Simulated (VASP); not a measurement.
# LaMnIn (P-6m2) in VASP: reference runs, part 2 of 2

VASP 6.6.1.

**6. Equation of state, PBE, collinear spin, ferromagnetic start, 24.45 Å³/atom (volume scaled by 0.98)**

INCAR reads:

```
  ALGO = Normal
  EDIFF = 1E-7
  ENCUT = 520
  GGA = PE
  ISIF = 2
  ISMEAR = -1
  ISPIN = 2
  LASPH = T
  LCHARG = F
  LMAXMIX = 6
  LORBIT = 11
  LREAL = F
  LWAVE = F
  MAGMOM = 0 0 4
  NBANDS = 30
  NELM = 150
  PREC = Accurate
  SIGMA = 0.05
```

KPOINTS reads:

```
k-points
0
Gamma
  7 7 7
```

POSCAR reads:

```
LaMnIn
1.0
    4.5625120358      0.0000000000      0.0000000000
   -2.2812560179      3.9512513281      0.0000000000
    0.0000000000      0.0000000000      4.0690644870
La In Mn
1 1 1
Direct
    0.0000000000      0.0000000000      0.0000000000
    0.3333333333      0.6666666667      0.5000000000
    0.6666666667      0.3333333333      0.5000000000
```

Potentials or basis: VASP PAW PBE potentials, release 64 (La, In_d, Mn_pv).

The run is started by

```bash
cat potpaw_PBE.64/La/POTCAR potpaw_PBE.64/In_d/POTCAR potpaw_PBE.64/Mn_pv/POTCAR > POTCAR
mpirun -np 1 vasp_std > vasp.out
```

Wall time 1.9 min (1 thread of Intel Xeon Platinum 8488C (Sapphire Rapids), shared host); peak memory 0.31 GiB.

It converged, with:

| Quantity | Value |
| --- | --- |
| Free energy | -16.5384 eV |
| Pressure | 6.5 GPa |
| Band gap on the k mesh | none (metal or under the smearing width) |
| Net moment | 3.16 μB per cell |
| Site moments | La -0.17; In -0.09; Mn +3.54 μB |
| Valence electrons inside the program's atomic spheres | La 8.54; In 11.68; Mn 11.54 |

**7. Equation of state, PBE, collinear spin, ferromagnetic start, 25.45 Å³/atom (volume scaled by 1.02)**

INCAR reads:

```
ALGO = Normal
EDIFF = 1E-7
ENCUT = 520
GGA = PE
ISIF = 2
ISMEAR = -1
ISPIN = 2
LASPH = T
LCHARG = F
LMAXMIX = 6
LORBIT = 11
LREAL = F
LWAVE = F
MAGMOM = 0 0 4
NBANDS = 30
NELM = 100
PREC = Accurate
SIGMA = 0.05
```

KPOINTS is that of step 6.

POSCAR reads:

```
LaMnIn
1.0
    4.6237611167      0.0000000000      0.0000000000
   -2.3118805584      4.0042945882      0.0000000000
    0.0000000000      0.0000000000      4.1236893205
La In Mn
1 1 1
Direct
    0.0000000000      0.0000000000      0.0000000000
    0.3333333333      0.6666666667      0.5000000000
    0.6666666667      0.3333333333      0.5000000000
```

The run is started by

```bash
cat potpaw_PBE.64/La/POTCAR potpaw_PBE.64/In_d/POTCAR potpaw_PBE.64/Mn_pv/POTCAR > POTCAR
mpirun -np 1 vasp_std > vasp.out
```

Run time: 2.1 min. Hardware: 1 thread of Intel Xeon Platinum 8488C (Sapphire Rapids), shared host; peak memory 0.32 GiB.

It converged, with:

```yaml
Free_energy: -16.6318 eV
Pressure: 3.5 GPa
Band_gap_on_the_k_mesh: none (metal or under the smearing width)
Net_moment: 3.18 μB per cell
Site_moments: La -0.18; In -0.10; Mn +3.61 μB
Valence_electrons_inside_the_program's_atomic_spheres: La 8.50; In 11.64; Mn 11.50
```

**8. Equation of state, PBE, collinear spin, ferromagnetic start, 25.95 Å³/atom (volume scaled by 1.04)**

INCAR reads:

```
SYSTEM = LaMnIn
ALGO = Normal
EDIFF = 1E-7
ENCUT = 520
GGA = PE
ISIF = 2
ISMEAR = -1
ISPIN = 2
LASPH = .TRUE.
LCHARG = .FALSE.
LMAXMIX = 6
LORBIT = 11
LREAL = .FALSE.
LWAVE = .FALSE.
MAGMOM = 0 0 4
NBANDS = 30
NELM = 150
PREC = Accurate
SIGMA = 0.05
```

KPOINTS reads:

```
k-points
0
G
  7 7 7
  0 0 0
```

POSCAR reads:

```
LaMnIn
1.0
    4.6537863809      0.0000000000      0.0000000000
   -2.3268931904      4.0302972297      0.0000000000
    0.0000000000      0.0000000000      4.1504672742
La In Mn
1 1 1
Direct
    0.0000000000      0.0000000000      0.0000000000
    0.3333333333      0.6666666667      0.5000000000
    0.6666666667      0.3333333333      0.5000000000
```

The run is started by

```bash
cat potpaw_PBE.64/La/POTCAR potpaw_PBE.64/In_d/POTCAR potpaw_PBE.64/Mn_pv/POTCAR > POTCAR
mpirun -np 1 vasp_std > vasp.out
```

It took 2 min on 1 thread of Intel Xeon Platinum 8488C (Sapphire Rapids), shared host; peak memory 0.32 GiB.

The run converged. Its results:

* Free energy: -16.6589 eV
* Pressure: 2.2 GPa
* Band gap on the k mesh: none (metal or under the smearing width)
* Net moment: 3.19 μB per cell
* Site moments: La -0.18; In -0.10; Mn +3.64 μB
* Valence electrons inside the program's atomic spheres: La 8.49; In 11.62; Mn 11.48

**9. Equation of state, PBE, collinear spin, ferromagnetic start, 26.45 Å³/atom (volume scaled by 1.06)**

INCAR reads:

```
SYSTEM = LaMnIn
PREC     = Accurate       ! precision mode
ENCUT    = 520            ! plane-wave cutoff, eV
EDIFF    = 1E-7           ! SCF threshold, eV
ISMEAR   = -1             ! smearing method
SIGMA    = 0.05           ! smearing width, eV
LREAL    = .FALSE.        ! projectors in reciprocal space
LASPH    = .TRUE.         ! aspherical terms in the spheres
NELM     = 100            ! most SCF steps
ALGO     = Normal         ! electronic algorithm
ISIF     = 2              ! what is computed and relaxed
LWAVE    = .FALSE.        ! write WAVECAR
LCHARG   = .FALSE.        ! write CHGCAR
ISPIN    = 2              ! spin polarisation
MAGMOM   = 0 0 4          ! initial moments
LORBIT   = 11             ! projections on sites
LMAXMIX  = 6              ! l up to which the mixer works
GGA      = PE             ! functional
NBANDS   = 30             ! bands
```

KPOINTS reads:

```
regular mesh
0
G
  7 7 7
  0 0 0
```

POSCAR reads:

```
LaMnIn
1.0
    4.6834291316      0.0000000000      0.0000000000
   -2.3417145658      4.0559686048      0.0000000000
    0.0000000000      0.0000000000      4.1769040842
La In Mn
1 1 1
Direct
    0.0000000000      0.0000000000      0.0000000000
    0.3333333333      0.6666666667      0.5000000000
    0.6666666667      0.3333333333      0.5000000000
```

Potentials or basis: VASP PAW PBE potentials, release 64 (La, In_d, Mn_pv).

The run is started by

```bash
cat potpaw_PBE.64/La/POTCAR potpaw_PBE.64/In_d/POTCAR potpaw_PBE.64/Mn_pv/POTCAR > POTCAR
mpirun -np 1 vasp_std > vasp.out
```

OUTCAR:

```text
SYSTEM = LaMnIn
   PREC = Accurate
   ENCUT = 520
   EDIFF = 1E-7
   ISMEAR = -1
   LREAL = .FALSE.
   LASPH = .TRUE.
   NELM = 100
   ISIF = 2
   ISPIN = 2
   LORBIT = 11
   GGA = PE

 Found     32 irreducible k-points:

 Following reciprocal coordinates:
            Coordinates               Weight
  0.000000  0.000000  0.000000      1.000000
  0.142857  0.000000  0.000000      6.000000
  0.285714  0.000000  0.000000      6.000000
  0.428571  0.000000  0.000000      6.000000
  0.142857  0.142857  0.000000      6.000000
  0.285714  0.142857  0.000000     12.000000
   k-points           NKPTS =     32   k-points in BZ     NKDIM =     32   number of bands    NBANDS=     30
   number of dos      NEDOS =    301   number of ions     NIONS =      3
   total plane-waves  NPLWV =  41472
   dimension x,y,z NGX =    36 NGY =   36 NGZ =   32
   dimension x,y,z NGXF=    72 NGYF=   72 NGZF=   64
   ions per type =               1   1   1
   NGX,Y,Z   is equivalent  to a cutoff of  12.78, 12.78, 12.74 a.u.
   NGXF,Y,Z  is equivalent  to a cutoff of  25.56, 25.56, 25.47 a.u.
 SYSTEM =  LaMnIn
   PREC   = accura    normal or accurate (medium, high low for compatibility)
   ISTART =      0    job   : 0-new  1-cont  2-samecut
   ICHARG =      2    charge: 1-file 2-atom 10-const
   ISPIN  =      2    spin polarized calculation?
   LNONCOLLINEAR =      F non collinear calculations
   LSORBIT =      F    spin-orbit coupling
   LASPH  =      T    aspherical Exc in radial PAW
   ENCUT  =  520.0 eV  38.22 Ry    6.18 a.u.   8.71  8.71  7.77*2*pi/ulx,y,z
   NELM   =    100;   NELMIN=  2; NELMDL= -5     # of ELM steps
   EDIFF  = 0.1E-06   stopping-criterion for ELM
   LREAL  =      F    real-space projection
   EDIFFG = 0.1E-05   stopping-criterion for IOM
   NSW    =      0    number of steps for IOM
   IBRION =     -1    ionic relax: 0-MD 1-quasi-New 2-CG
   NFREE  =      0    steps in history (QN), initial steepest desc. (CG)
   ISIF   =      2    stress and relaxation
   ISYM   =      2    0-nonsym 1-usesym 2-fastsym
   POTIM  = 0.5000    time-step for ionic-motion
   TEBEG  =    0.0;   TEEND  =   0.0 temperature during run
   PSTRESS=    0.0 pullay stress
   NELECT =      37.0000    total number of electrons
   NUPDOWN=      -1.0000    fix difference up-down
   EMIN   =  10.00;   EMAX   =-10.00  energy-range for DOS
   EFERMI =   0.00;   METHOD = LEGACY
   ISMEAR =    -1;   SIGMA  =   0.05  broadening in eV -4-tet -1-fermi 0-gaus
   EFERMI_NEDOS =   21; number of points for ismear=-14 and -15
   IALGO  =     38    algorithm
   IMIX   =      4    mixing-type and parameters
     AMIX     =   0.40;   BMIX     =  1.00
     AMIX_MAG =   1.60;   BMIX_MAG =  1.00
  volume/ion in A,a.u.               =      26.45       178.48
  Fermi-wavevector in a.u.,A,eV,Ry     =   1.269515  2.399035 21.928068  1.611668
  Thomas-Fermi vector in A             =   2.402552
   LORBIT       =     11    0 simple, 1 ext, 2 COOP (PROOUT), +10 PAW based schemes
   GGA     = PE    functional components
   LHFCALC =     F    Hartree Fock is set to
   AEXX    =    0.0000 exact exchange contribution
   IVDW    =     0    specifies the selected vdW correction
   LEPSILON=     F    determine dielectric tensor
   LRPA    =     F    only Hartree local field effects (RPA)
 spin polarized calculation
  energy-cutoff  :      520.00
  volume of cell :       79.34
 maximum number of plane-waves:      2152
 NGX is ok and might be reduce to    36
   NGX = 17   NGY = 17   NGZ = 15

 number of electron      37.0000002 magnetization       3.1963341

 Free energy of the ion-electron system (eV)
  ---------------------------------------------------
  ext. energy  EPLUGINS =         0.00000000
  ---------------------------------------------------
  free energy    TOTEN  =       -16.67448146 eV

  energy without entropy =      -16.65888526  energy(sigma->0) =      -16.66668336

 E-fermi :   7.3205     XC(G=0): -10.1708

 val. band max:        7.2705307404   @ k =   0.4286   0.1429   0.4286
 cond. band min:       7.3239042348   @ k =   0.0000   0.0000   0.0000
 fundamental gap:      0.0533734944
 Fermi energy:         7.3204981166

 spin component 1

 k-point     1 :       0.0000    0.0000    0.0000
  band No.  band energies     occupation
      1     -42.6666      1.00000
      2     -42.6666      1.00000
      3     -42.6228      1.00000
      4     -25.3598      1.00000
      5      -9.0180      1.00000
      6      -9.0180      1.00000
[... 22 lines left out ...]
     29      10.4867      0.00000
     30      10.6298      0.00000

 k-point     2 :       0.1429    0.0000    0.0000
  band No.  band energies     occupation
      1     -42.6667      1.00000
      2     -42.6666      1.00000
      3     -42.6228      1.00000
      4     -25.3581      1.00000
      5      -9.0502      1.00000
      6      -9.0225      1.00000
[... 22 lines left out ...]
     29       9.8438      0.00000
     30      10.6255      0.00000

 k-point     3 :       0.2857    0.0000    0.0000
  band No.  band energies     occupation
      1     -42.6668      1.00000
      2     -42.6666      1.00000
      3     -42.6228      1.00000
      4     -25.3545      1.00000
      5      -9.1204      1.00000
      6      -9.0325      1.00000
[... 88 lines left out ...]
     29       9.6428      0.00000
     30      10.5201      0.00000

 k-point     6 :       0.2857    0.1429    0.0000
  band No.  band energies     occupation
      1     -42.6668      1.00000
      2     -42.6666      1.00000
      3     -42.6228      1.00000
      4     -25.3522      1.00000
      5      -9.1482      1.00000
      6      -9.0536      1.00000
[... 22 lines left out ...]
     29       9.6344      0.00000
     30      10.3122      0.00000

 [... further k-points ...]

 spin component 2

 k-point     1 :       0.0000    0.0000    0.0000
  band No.  band energies     occupation
      1     -38.8351      1.00000
      2     -38.8351      1.00000
      3     -38.7921      1.00000
      4     -25.4581      1.00000
      5      -9.1568      1.00000
      6      -9.1568      1.00000
[... 22 lines left out ...]
     29      10.4833      0.00000
     30      10.7535      0.00000

 k-point     2 :       0.1429    0.0000    0.0000
  band No.  band energies     occupation
      1     -38.8352      1.00000
      2     -38.8351      1.00000
      3     -38.7921      1.00000
      4     -25.4564      1.00000
      5      -9.1905      1.00000
      6      -9.1618      1.00000
[... 22 lines left out ...]
     29       9.9104      0.00000
     30      10.8011      0.00000

 k-point     3 :       0.2857    0.0000    0.0000
  band No.  band energies     occupation
      1     -38.8353      1.00000
      2     -38.8351      1.00000
      3     -38.7921      1.00000
      4     -25.4525      1.00000
      5      -9.2641      1.00000
      6      -9.1731      1.00000
[... 88 lines left out ...]
     29       9.7294      0.00000
     30      10.8139      0.00000

 k-point     6 :       0.2857    0.1429    0.0000
  band No.  band energies     occupation
      1     -38.8354      1.00000
      2     -38.8351      1.00000
      3     -38.7921      1.00000
      4     -25.4501      1.00000
      5      -9.2935      1.00000
      6      -9.1955      1.00000
[... 22 lines left out ...]
     29       9.6253      0.00000
     30      10.6591      0.00000

 [... further k-points ...]

------------------------ aborting loop because EDIFF is reached ----------------------------------------

  FORCE on cell =-STRESS in cart. coord.  units (eV):
  Direction    XX          YY          ZZ          XY          YZ          ZX
  --------------------------------------------------------------------------------------
  -------------------------------------------------------------------------------------
  Total        0.9545166      0.9545166     -0.3362489      0.0000000     -0.0000000      0.0000000
  in kB       19.2744062     19.2744062     -6.7898232      0.0000000     -0.0000000      0.0000000
  external PRESSURE =      10.5863297 kB  Pullay stress =       0.0000000 kB

 VOLUME and BASIS-vectors are now :
 -----------------------------------------------------------------------------
  energy-cutoff  :      520.00
  volume of cell :       79.34
      direct lattice vectors                 reciprocal lattice vectors
     4.683429132  0.000000000  0.000000000     0.213518764  0.123275116  0.000000000
    -2.341714566  4.055968605  0.000000000     0.000000000  0.246550232  0.000000000
     0.000000000  0.000000000  4.176904084     0.000000000  0.000000000  0.239411770

 POSITION                                       TOTAL-FORCE (eV/Angst)
 -----------------------------------------------------------------------------------
      0.00000      0.00000      0.00000         0.000000     -0.000000      0.000000
     -0.00000      2.70398      2.08845        -0.000000     -0.000000      0.000000
      2.34171      1.35199      2.08845         0.000000      0.000000      0.000000
 -----------------------------------------------------------------------------------
    total drift:                                0.000000     -0.000000     -0.000000

  FREE ENERGIE OF THE ION-ELECTRON SYSTEM (eV)
  ---------------------------------------------------
  free  energy   TOTEN  =       -16.6744814611 eV

  energy  without entropy=      -16.6588852642  energy(sigma->0) =      -16.66668336

 total charge

# of ion       s       p       d       f       tot
--------------------------------------------------
    1        2.026   5.635   0.714   0.098   8.473
    2        0.924   0.852   9.820   0.000  11.596
    3        0.341   6.182   4.943   0.000  11.466
--------------------------------------------------
tot          3.292  12.669  15.476   0.098  31.535

 magnetization (x)

# of ion       s       p       d       f       tot
--------------------------------------------------
    1       -0.004  -0.007  -0.170  -0.007  -0.187
    2       -0.008  -0.104   0.012   0.000  -0.100
    3        0.050   0.022   3.594   0.000   3.665
--------------------------------------------------
tot          0.038  -0.089   3.436  -0.007   3.378
```

Run time: 2.2 min. Hardware: 1 thread of Intel Xeon Platinum 8488C (Sapphire Rapids), shared host; peak memory 0.32 GiB.

What came out:

- Free energy: -16.6745 eV
- Pressure: 1.1 GPa
- Band gap on the k mesh: none (metal or under the smearing width)
- Net moment: 3.20 μB per cell
- Site moments: La -0.19; In -0.10; Mn +3.67 μB
- Valence electrons inside the program's atomic spheres: La 8.47; In 11.60; Mn 11.47

**10. Equation of state, PBE, collinear spin, ferromagnetic start**

Potentials or basis: VASP PAW PBE potentials, release 64 (La, In_d, Mn_pv).

No new run: the results of the series are fitted here.

What came out:

* Equilibrium volume: 26.95 Å³/atom (rough: see the caveat)
* Bulk modulus at fixed shape and positions: 55 GPa (rough)

Energy against volume, from the lowest point:
| volume (Å³/atom) | energy (meV/atom) |
| --- | --- |
| 23.454 | 97.00 |
| 23.953 | 68.37 |
| 24.452 | 45.35 |
| 24.951 | 27.45 |
| 25.450 | 14.21 |
| 25.949 | 5.19 |
| 26.448 | 0.00 |

Caveat: the minimum lies near or beyond the end of the volumes run; the cell was scaled at fixed shape and fractional positions, which overstates the stiffness of a crystal with free parameters, most of all of layers and chains. Spin-orbit coupling is left out, which matters for the levels of La.

**11. Overview**

```csv
task,cell,gap on the mesh (eV),pressure (GPa),moment (μB)
single point,as given,none,4.9,3.17
single point,"atoms moved at random, drawn with an rms of 0.05 Å",none,5.0,3.17
equation of state,as given,-,-,-
```

Alike in all rows: level PBE; potentials or basis VASP PAW PBE potentials, release 64 (La, In_d, Mn_pv); spin collinear, ferromagnetic start; k mesh 7 × 7 × 7; cutoff (eV) 520; smearing fermi-dirac 0.05 eV.

Caveats: the minimum lies near or beyond the end of the volumes run (some runs); the cell was scaled at fixed shape and fractional positions, which overstates the stiffness of a crystal with free parameters, most of all of layers and chains (some runs).

Absolute energies hang on the potentials; compare differences alone.
